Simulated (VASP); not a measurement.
# MgHgO2: structure and properties in VASP, part 3 of 5

Wanted: the relaxed cell of MgHgO2 and its properties. The cell is invented: it takes the structure of a Materials Project entry for BaSrO2 (space group 123 there), with some of its atoms replaced by other elements, volume scaled by an estimate. It may not be a known or stable phase.

VASP 6.6.1, plane waves and PAW; the level of theory is named at each step.

So far. Step 3 (Full relaxation (PBE)): It ends with forces that vanish by symmetry and a pressure of 0.06 GPa. Step 4 (Single point with fields (PBE)): In this run the pressure is 0.03 GPa, small enough to go on. The relaxed cell has a = 3.329, c = 4.668 Å (conventional setting).

## (5) Band structure (PBE)

Level of this step: PBE; plane waves and PAW (Hg, Mg, O); invented cell (VASP).

Levels along the symmetry lines show where the bands peak and cross; KPOINTS_OPT computes them in the converged potential.

INCAR reads:

```
SYSTEM = MgHgO2
PREC = Accurate
ENCUT = 520
EDIFF = 1E-06
NELM = 100
ISMEAR = 0
SIGMA = 0.05
LREAL = .FALSE.
ALGO = Normal
GGA = PE
NBANDS = 27
LORBIT = 11
LWAVE = .FALSE.
LCHARG = .FALSE.
KPAR = 2
```

POSCAR reads:

```
MgHgO2
1.0
    3.3285917609      0.0000000000      0.0000000000
    0.0000000000      3.3285917609      0.0000000000
    0.0000000000      0.0000000000      4.6680477261
Hg Mg O
1 1 2
Direct
    0.0000000000      0.0000000000      0.0000000000
    0.5000000000      0.5000000000      0.5000000000
    0.5000000000      0.5000000000      0.0000000000
    0.0000000000      0.0000000000      0.5000000000
```

KPOINTS reads:

```
Automatic mesh
0
Gamma
8 8 6
0 0 0
```

KPOINTS_OPT reads:

```
Line mode
16
Line-mode
Reciprocal
  0.00000000   0.00000000   0.00000000 GAMMA
  0.00000000   0.50000000   0.00000000 X

  0.00000000   0.50000000   0.00000000 X
  0.50000000   0.50000000   0.00000000 M

  0.50000000   0.50000000   0.00000000 M
  0.00000000   0.00000000   0.00000000 GAMMA

  0.00000000   0.00000000   0.00000000 GAMMA
  0.00000000   0.00000000   0.50000000 Z

  0.00000000   0.00000000   0.50000000 Z
  0.00000000   0.50000000   0.50000000 R

  0.00000000   0.50000000   0.50000000 R
  0.50000000   0.50000000   0.50000000 A

  0.50000000   0.50000000   0.50000000 A
  0.00000000   0.00000000   0.50000000 Z

  0.00000000   0.50000000   0.00000000 X
  0.00000000   0.50000000   0.50000000 R

  0.50000000   0.50000000   0.00000000 M
  0.50000000   0.50000000   0.50000000 A
```

Potentials, in the order of the species: Hg, Mg and O (PBE family, release 64).

On the command line:

```
> mpirun -np 2 vasp_std
```

The program printed:

```text
[... set-up lines as in an earlier step ...]
 entering main loop
       N       E                     dE             d eps       ncg     rms          rms(c)
DAV:   1     0.171238710720E+03    0.17124E+03   -0.13052E+04  3264   0.919E+02
DAV:   2    -0.113035782127E+02   -0.18254E+03   -0.16824E+03  3723   0.242E+02
DAV:   3    -0.197836852720E+02   -0.84801E+01   -0.84272E+01  3847   0.552E+01
DAV:   4    -0.198214375369E+02   -0.37752E-01   -0.37746E-01  3772   0.386E+00
DAV:   5    -0.198215755310E+02   -0.13799E-03   -0.13799E-03  3714   0.234E-01    0.148E+01
DAV:   6    -0.164664345803E+02    0.33551E+01   -0.75243E+00  3980   0.323E+01    0.122E+01
DAV:   7    -0.164324400330E+02    0.33995E-01   -0.14992E+00  3485   0.860E+00    0.695E+00
DAV:   8    -0.164017663539E+02    0.30674E-01   -0.26099E-01  3390   0.336E+00    0.120E+00
DAV:   9    -0.163878429558E+02    0.13923E-01   -0.30568E-02  3857   0.129E+00    0.232E-01
DAV:  10    -0.163879829002E+02   -0.13994E-03   -0.62499E-03  3488   0.504E-01    0.994E-02
DAV:  11    -0.163879995384E+02   -0.16638E-04   -0.25620E-04  3738   0.958E-02    0.520E-02
DAV:  12    -0.163880587226E+02   -0.59184E-04   -0.86144E-05  3549   0.658E-02    0.178E-02
DAV:  13    -0.163880606177E+02   -0.18951E-05   -0.60243E-06  3863   0.293E-02    0.566E-03
DAV:  14    -0.163880609230E+02   -0.30531E-06   -0.11845E-06  2678   0.651E-03
   1 F= -.16388061E+02 E0= -.16387360E+02  d E =-.140234E-02
 Start KPOINTS_OPT (optional k-point list driver)
k-point batch [1-60\144]
       N       E                     dE             ncg
DAV:   1     0.630905446927E+04   -0.26137E+05     3304
DAV:   2    -0.430261348185E+04   -0.10612E+05     3802
DAV:   3    -0.478545310026E+04   -0.48284E+03     3802
DAV:   4    -0.478759217151E+04   -0.21391E+01     3767
DAV:   5    -0.478760098943E+04   -0.88179E-02     3770
DAV:   6    -0.478760105058E+04   -0.61156E-04     3772
DAV:   7    -0.478760105107E+04   -0.48330E-06     2891
[...]
k-point batch [121-144\144]
       N       E                     dE             ncg
DAV:   1     0.342926733604E+05   -0.22920E+05     1320
DAV:   2     0.301015204707E+05   -0.41912E+04     1542
DAV:   3     0.299153821619E+05   -0.18614E+03     1530
DAV:   4     0.299145581735E+05   -0.82399E+00     1434
DAV:   5     0.299145548377E+05   -0.33358E-02     1464
DAV:   6     0.299145548144E+05   -0.23245E-04     1496
DAV:   7     0.299145548143E+05   -0.18613E-06     1082
```

Run time: 49 s. Hardware: 2 MPI ranks of AMD EPYC 9R14 (Zen 4), shared host; peak memory 0.49 GiB; 96 s of CPU time.

Parts of OUTCAR (step 5):

```text
   k-points           NKPTS =     60   k-points in BZ     NKDIM =     60   number of bands    NBANDS=     27

   NELECT =      26.0000    total number of electrons

 E-fermi :   3.4155

 k-point     1 :       0.0000    0.0000    0.0000
  band No.  band energies     occupation
    ...
     10       0.1986      2.00000
     11       1.1471      2.00000
     12       1.2016      2.00000
     13       1.2016      2.00000
     14       1.6421      2.00000
     15       6.9340      0.00000
     16      11.2505      0.00000
     17      11.6484      0.00000
     18      15.9149      0.00000
     19      15.9149      0.00000
    ...

  Total        0.0141338      0.0141338     -0.0082561      0.0000000      0.0000000      0.0000000
  in kB        0.4378369      0.4378369     -0.2557566      0.0000000      0.0000000      0.0000000
  external PRESSURE =       0.2066391 kB  Pullay stress =       0.0000000 kB

  FREE ENERGIE OF THE ION-ELECTRON SYSTEM (eV)
  ---------------------------------------------------
  free  energy   TOTEN  =       -16.3880609230 eV

  energy  without entropy=      -16.3866585822  energy(sigma->0) =      -16.38735975

[... 9 parts as in an earlier step ...]

[... 8 further parts left out ...]
```

Spin-orbit coupling is off here; with elements this heavy it splits and shifts levels by tenths of an eV or more.

This step gave:

```yaml
bands: 27
fermi_energy: 3.416 eV
pressure: 0.02066 GPa
```

Electronic bands along the path, in eV, zero at the Fermi level; # counts the bands kept:

```
          point     #8     #9    #10    #11    #12   #13   #14   #15
              Γ  -3.22  -2.27  -2.21  -2.21  -1.77  3.52  7.83  8.23
0.47 of the way  -3.68  -2.63  -2.31  -1.35   0.81  4.73  7.52  7.73
              X  -3.68  -2.49  -2.44  -0.07   3.83  4.55  7.23  7.50
0.47 of the way  -3.50  -2.94  -2.72  -1.58   2.85  5.18  7.58  7.95
              M  -3.30  -3.14  -3.14  -3.13   1.01  4.94  7.74  7.74
0.47 of the way  -3.82  -2.83  -2.54  -2.52   2.59  5.35  7.85  7.96
              Γ  -3.22  -2.27  -2.21  -2.21  -1.77  3.52  7.83  8.23
0.47 of the way  -3.06  -3.06  -2.19  -2.19   0.21  3.70  7.96  8.16
              Z  -2.88  -2.88  -2.16  -2.16   2.38  3.17  8.06  9.67
0.47 of the way  -2.61  -2.12  -1.47  -0.88   2.81  3.66  7.67  7.90
              R  -2.33  -2.08  -0.07   0.10   3.70  3.84  5.30  7.42
0.47 of the way  -2.71  -2.68  -1.84  -0.55   4.61  5.29  5.48  7.14
              A  -3.45  -3.21  -3.21  -2.40   3.80  6.59  7.15  7.15
0.53 of the way  -2.99  -2.71  -2.46   0.00   3.68  4.52  7.36  8.32
              Z  -2.88  -2.88  -2.16  -2.16   2.38  3.17  8.06  9.67
      jump to X  -3.68  -2.49  -2.44  -0.07   3.83  4.55  7.23  7.50
0.53 of the way  -2.41  -2.26  -1.05  -0.07   3.86  4.13  5.75  7.64
              R  -2.33  -2.08  -0.07   0.10   3.70  3.84  5.30  7.42
      jump to M  -3.30  -3.14  -3.14  -3.13   1.01  4.94  7.74  7.74
0.53 of the way  -3.31  -3.17  -3.17  -2.62   2.39  5.72  7.43  7.43
              A  -3.45  -3.21  -3.21  -2.40   3.80  6.59  7.15  7.15
```

Of the projections kept (Hg, Mg, O), the largest for each band there; the rest of the weight can lie on other orbitals:

```
point       #8      #9     #10     #11      #12      #13      #14      #15
    Γ   O 0.91  O 0.97  O 0.98  O 0.98  Hg 0.66  Mg 0.54   O 0.73  Mg 0.63
    X  Hg 0.78  O 0.97  O 0.71  O 0.66   O 0.61   O 0.57  Hg 0.44   O 0.54
    M   O 0.87  O 0.93  O 0.93  O 0.96  Hg 0.95  Mg 0.91   O 0.73   O 0.73
    Γ   O 0.91  O 0.97  O 0.98  O 0.98  Hg 0.66  Mg 0.54   O 0.73  Mg 0.63
    Z   O 0.92  O 0.92  O 0.85  O 0.85   O 0.61   O 0.66  Mg 1.00  Mg 0.59
    R   O 0.90  O 0.87  O 0.66  O 0.66  Hg 0.64  Hg 0.39   O 0.60   O 0.64
```

There is no gap at this level.

## (6) Density of states (PBE)

A density of states needs more k-points than a total energy; ISMEAR = -5 takes tetrahedra, and LORBIT projects the states on the PAW spheres. The mesh is finer than in the run before.

Changes to INCAR since step 5:

```diff
@@ -5,3 +5,3 @@
 NELM = 100
-ISMEAR = 0
+ISMEAR = -5
 SIGMA = 0.05
@@ -15 +15,2 @@
 KPAR = 2
+NEDOS = 2001
```

POSCAR is that of step 5.

KPOINTS reads:

```
Automatic mesh
0
Gamma
12 12 9
0 0 0
```

On the command line:

```
> mpirun -np 2 vasp_std
```

The program printed:

```text
[... set-up lines as in an earlier step ...]
 entering main loop
       N       E                     dE             d eps       ncg     rms          rms(c)
DAV:   1     0.172347719642E+03    0.17235E+03   -0.13148E+04  7672   0.919E+02
DAV:   2    -0.112284592275E+02   -0.18358E+03   -0.16994E+03  8652   0.244E+02
DAV:   3    -0.197828734886E+02   -0.85544E+01   -0.84980E+01  8995   0.551E+01
DAV:   4    -0.198210339785E+02   -0.38160E-01   -0.38151E-01  8614   0.386E+00
DAV:   5    -0.198211734080E+02   -0.13943E-03   -0.13945E-03  8641   0.235E-01    0.148E+01
DAV:   6    -0.164661323901E+02    0.33550E+01   -0.75706E+00  9430   0.324E+01    0.124E+01
DAV:   7    -0.164336087873E+02    0.32524E-01   -0.15030E+00  8069   0.866E+00    0.699E+00
DAV:   8    -0.164014551895E+02    0.32154E-01   -0.26201E-01  7999   0.338E+00    0.115E+00
DAV:   9    -0.163882346528E+02    0.13221E-01   -0.30255E-02  9095   0.135E+00    0.216E-01
DAV:  10    -0.163885829295E+02   -0.34828E-03   -0.58663E-03  8192   0.529E-01    0.960E-02
DAV:  11    -0.163886175057E+02   -0.34576E-04   -0.12629E-04  8647   0.119E-01    0.530E-02
DAV:  12    -0.163886089847E+02    0.85210E-05   -0.48930E-05  8285   0.441E-02    0.762E-03
DAV:  13    -0.163886306384E+02   -0.21654E-04   -0.61793E-06  9142   0.197E-02    0.859E-03
DAV:  14    -0.163886327449E+02   -0.21064E-05   -0.14584E-06  5496   0.738E-03    0.383E-03
DAV:  15    -0.163886293205E+02    0.34243E-05   -0.32981E-07  4326   0.443E-03    0.120E-03
DAV:  16    -0.163886292454E+02    0.75092E-07   -0.78179E-08  4140   0.193E-03
   1 F= -.16388629E+02 E0= -.16388629E+02  d E =0.000000E+00
 -----------------------------------------------------------------------------
|                                                                             |
|           W    W    AA    RRRRR   N    N  II  N    N   GGGG   !!!           |
|           W    W   A  A   R    R  NN   N  II  NN   N  G    G  !!!           |
|           W    W  A    A  R    R  N N  N  II  N N  N  G       !!!           |
|           W WW W  AAAAAA  RRRRR   N  N N  II  N  N N  G  GGG   !            |
|           WW  WW  A    A  R   R   N   NN  II  N   NN  G    G                |
|           W    W  A    A  R    R  N    N  II  N    N   GGGG   !!!           |
|                                                                             |
|     Tetrahedron method does not include variations of the Fermi             |
|     occupations, so forces and stress will be inaccurate. We suggest        |
|     using a different smearing scheme ISMEAR = 1 or 2 for metals in         |
|     relaxations.                                                            |
|                                                                             |
 -----------------------------------------------------------------------------
```

Run time: 60 s. Hardware: 2 MPI ranks; peak memory 0.59 GiB; 2 min of CPU time.

Parts of OUTCAR (step 6):

```text
   k-points           NKPTS =    140   k-points in BZ     NKDIM =    140   number of bands    NBANDS=     27

   NELECT =      26.0000    total number of electrons

 E-fermi :   3.3517

 k-point     1 :       0.0000    0.0000    0.0000
  band No.  band energies     occupation
    ...
     10       0.2035      2.00000
     11       1.1503      2.00000
     12       1.2040      2.00000
     13       1.2040      2.00000
     14       1.6463      2.00000
     15       6.9335      0.00000
     16      11.2532      0.00000
     17      11.6476      0.00000
     18      15.9163      0.00000
     19      15.9163      0.00000
    ...

  Total        0.0357540      0.0357540     -0.0062115      0.0000000      0.0000000      0.0000000
  in kB        1.1075883      1.1075883     -0.1924217      0.0000000      0.0000000      0.0000000
  external PRESSURE =       0.6742516 kB  Pullay stress =       0.0000000 kB

  FREE ENERGIE OF THE ION-ELECTRON SYSTEM (eV)
  ---------------------------------------------------
  free  energy   TOTEN  =       -16.3886292454 eV

  energy  without entropy=      -16.3886292454  energy(sigma->0) =      -16.38862925

[... 7 parts as in an earlier step ...]

[... 10 further parts left out ...]
```

With tetrahedra the forces and stress of a metal are not exact derivatives of the energy.

Numbers from this step:

```
electronic steps       : 16
irreducible k points   : 140
Fermi energy           : 3.352 eV
pressure               : 0.06743 GPa
DOS at the Fermi level : 0.8173 states/eV/cell
```

The density of states has structure finer than the step of the table below, so its rows give means over 0.5 eV, whole bins alone (the curve runs from -12.0 to 7.99 eV). Peaks (eV: height): total -6.92: 6.41, -6.46: 9.13, -5.74: 6.25, -4.47: 4.63, -3.44: 5.18, -2.67: 5.77, 7.77: 3.61; O p -6.92: 1.10, -4.47: 1.09, -3.44: 1.90, -2.67: 3.28, 7.77: 0.996; Hg d -6.46: 6.81, -5.74: 5.20, -4.59: 2.03, -3.44: 1.41.

States under -12.0 eV and over 8.0 eV are left out. Table of density of states by energy, zero at the Fermi level; means over each step; values in states/eV/cell:

```
energy (eV)  total     O p     Hg d
       -8.0      0       0        0
       -7.5  0.702   0.125    0.326
       -7.0   4.18   0.703     2.42
       -6.5   6.29   0.769     4.23
       -6.0   4.91   0.449     3.67
       -5.5   3.34   0.196     2.77
       -5.0  0.750  0.0700    0.550
       -4.5   3.37   0.747     1.46
       -4.0   2.15   0.720    0.562
       -3.5   3.36    1.32    0.766
       -3.0   3.25    1.69    0.387
       -2.5   5.06    2.96    0.464
       -2.0   2.53    1.48    0.328
       -1.5   1.28   0.663    0.279
       -1.0   1.16   0.593    0.290
       -0.5   1.17   0.617    0.314
        0.0  0.648   0.346    0.170
        0.5  0.107  0.0369  0.00243
        1.0  0.155  0.0549  0.00415
        1.5  0.267  0.0853  0.00708
        2.0  0.413   0.132   0.0116
        2.5  0.687   0.232   0.0221
        3.0  0.856   0.286   0.0223
        3.5  0.882   0.277   0.0157
        4.0   1.00   0.244   0.0121
        4.5  0.747   0.142  0.00632
        5.0  0.929   0.177  0.00802
        5.5   1.72   0.377   0.0119
        6.0  0.800   0.168  0.00762
        6.5  0.849   0.140   0.0123
        7.0  0.929   0.165   0.0160
        7.5   2.02   0.499   0.0313
```

The finer mesh and the other smearing move the Fermi level by -0.06 eV from the 8×8×6 run, one measure of the sampling error in the zero of the bands above. Of the states within 0.3 eV of the Fermi level, the largest shares in the PAW spheres are O p 53 % and Hg d 26 %. The rest lies in smaller channels or between the spheres.

[end of part 3 of 5]

[Lines on the potential files, build, host, timing and source positions are cut from VASP's logs without a mark.]

[Logs are printed without paths, hosts, clocks, repeated set-up lines and the standing remarks that a program may print on its own settings, such as how far it seeks lower states.]

[Hosts, paths, dates, database ids (printed as entryN), source tags and the programs' standing remarks are cut or masked in the printed files.]

[A measured line is paired with the nearest computed mode of its activity, which favours agreement.]

[In band tables of VASP the shares of atoms and orbitals are scaled to a sum of 1 inside the atoms' spheres.]
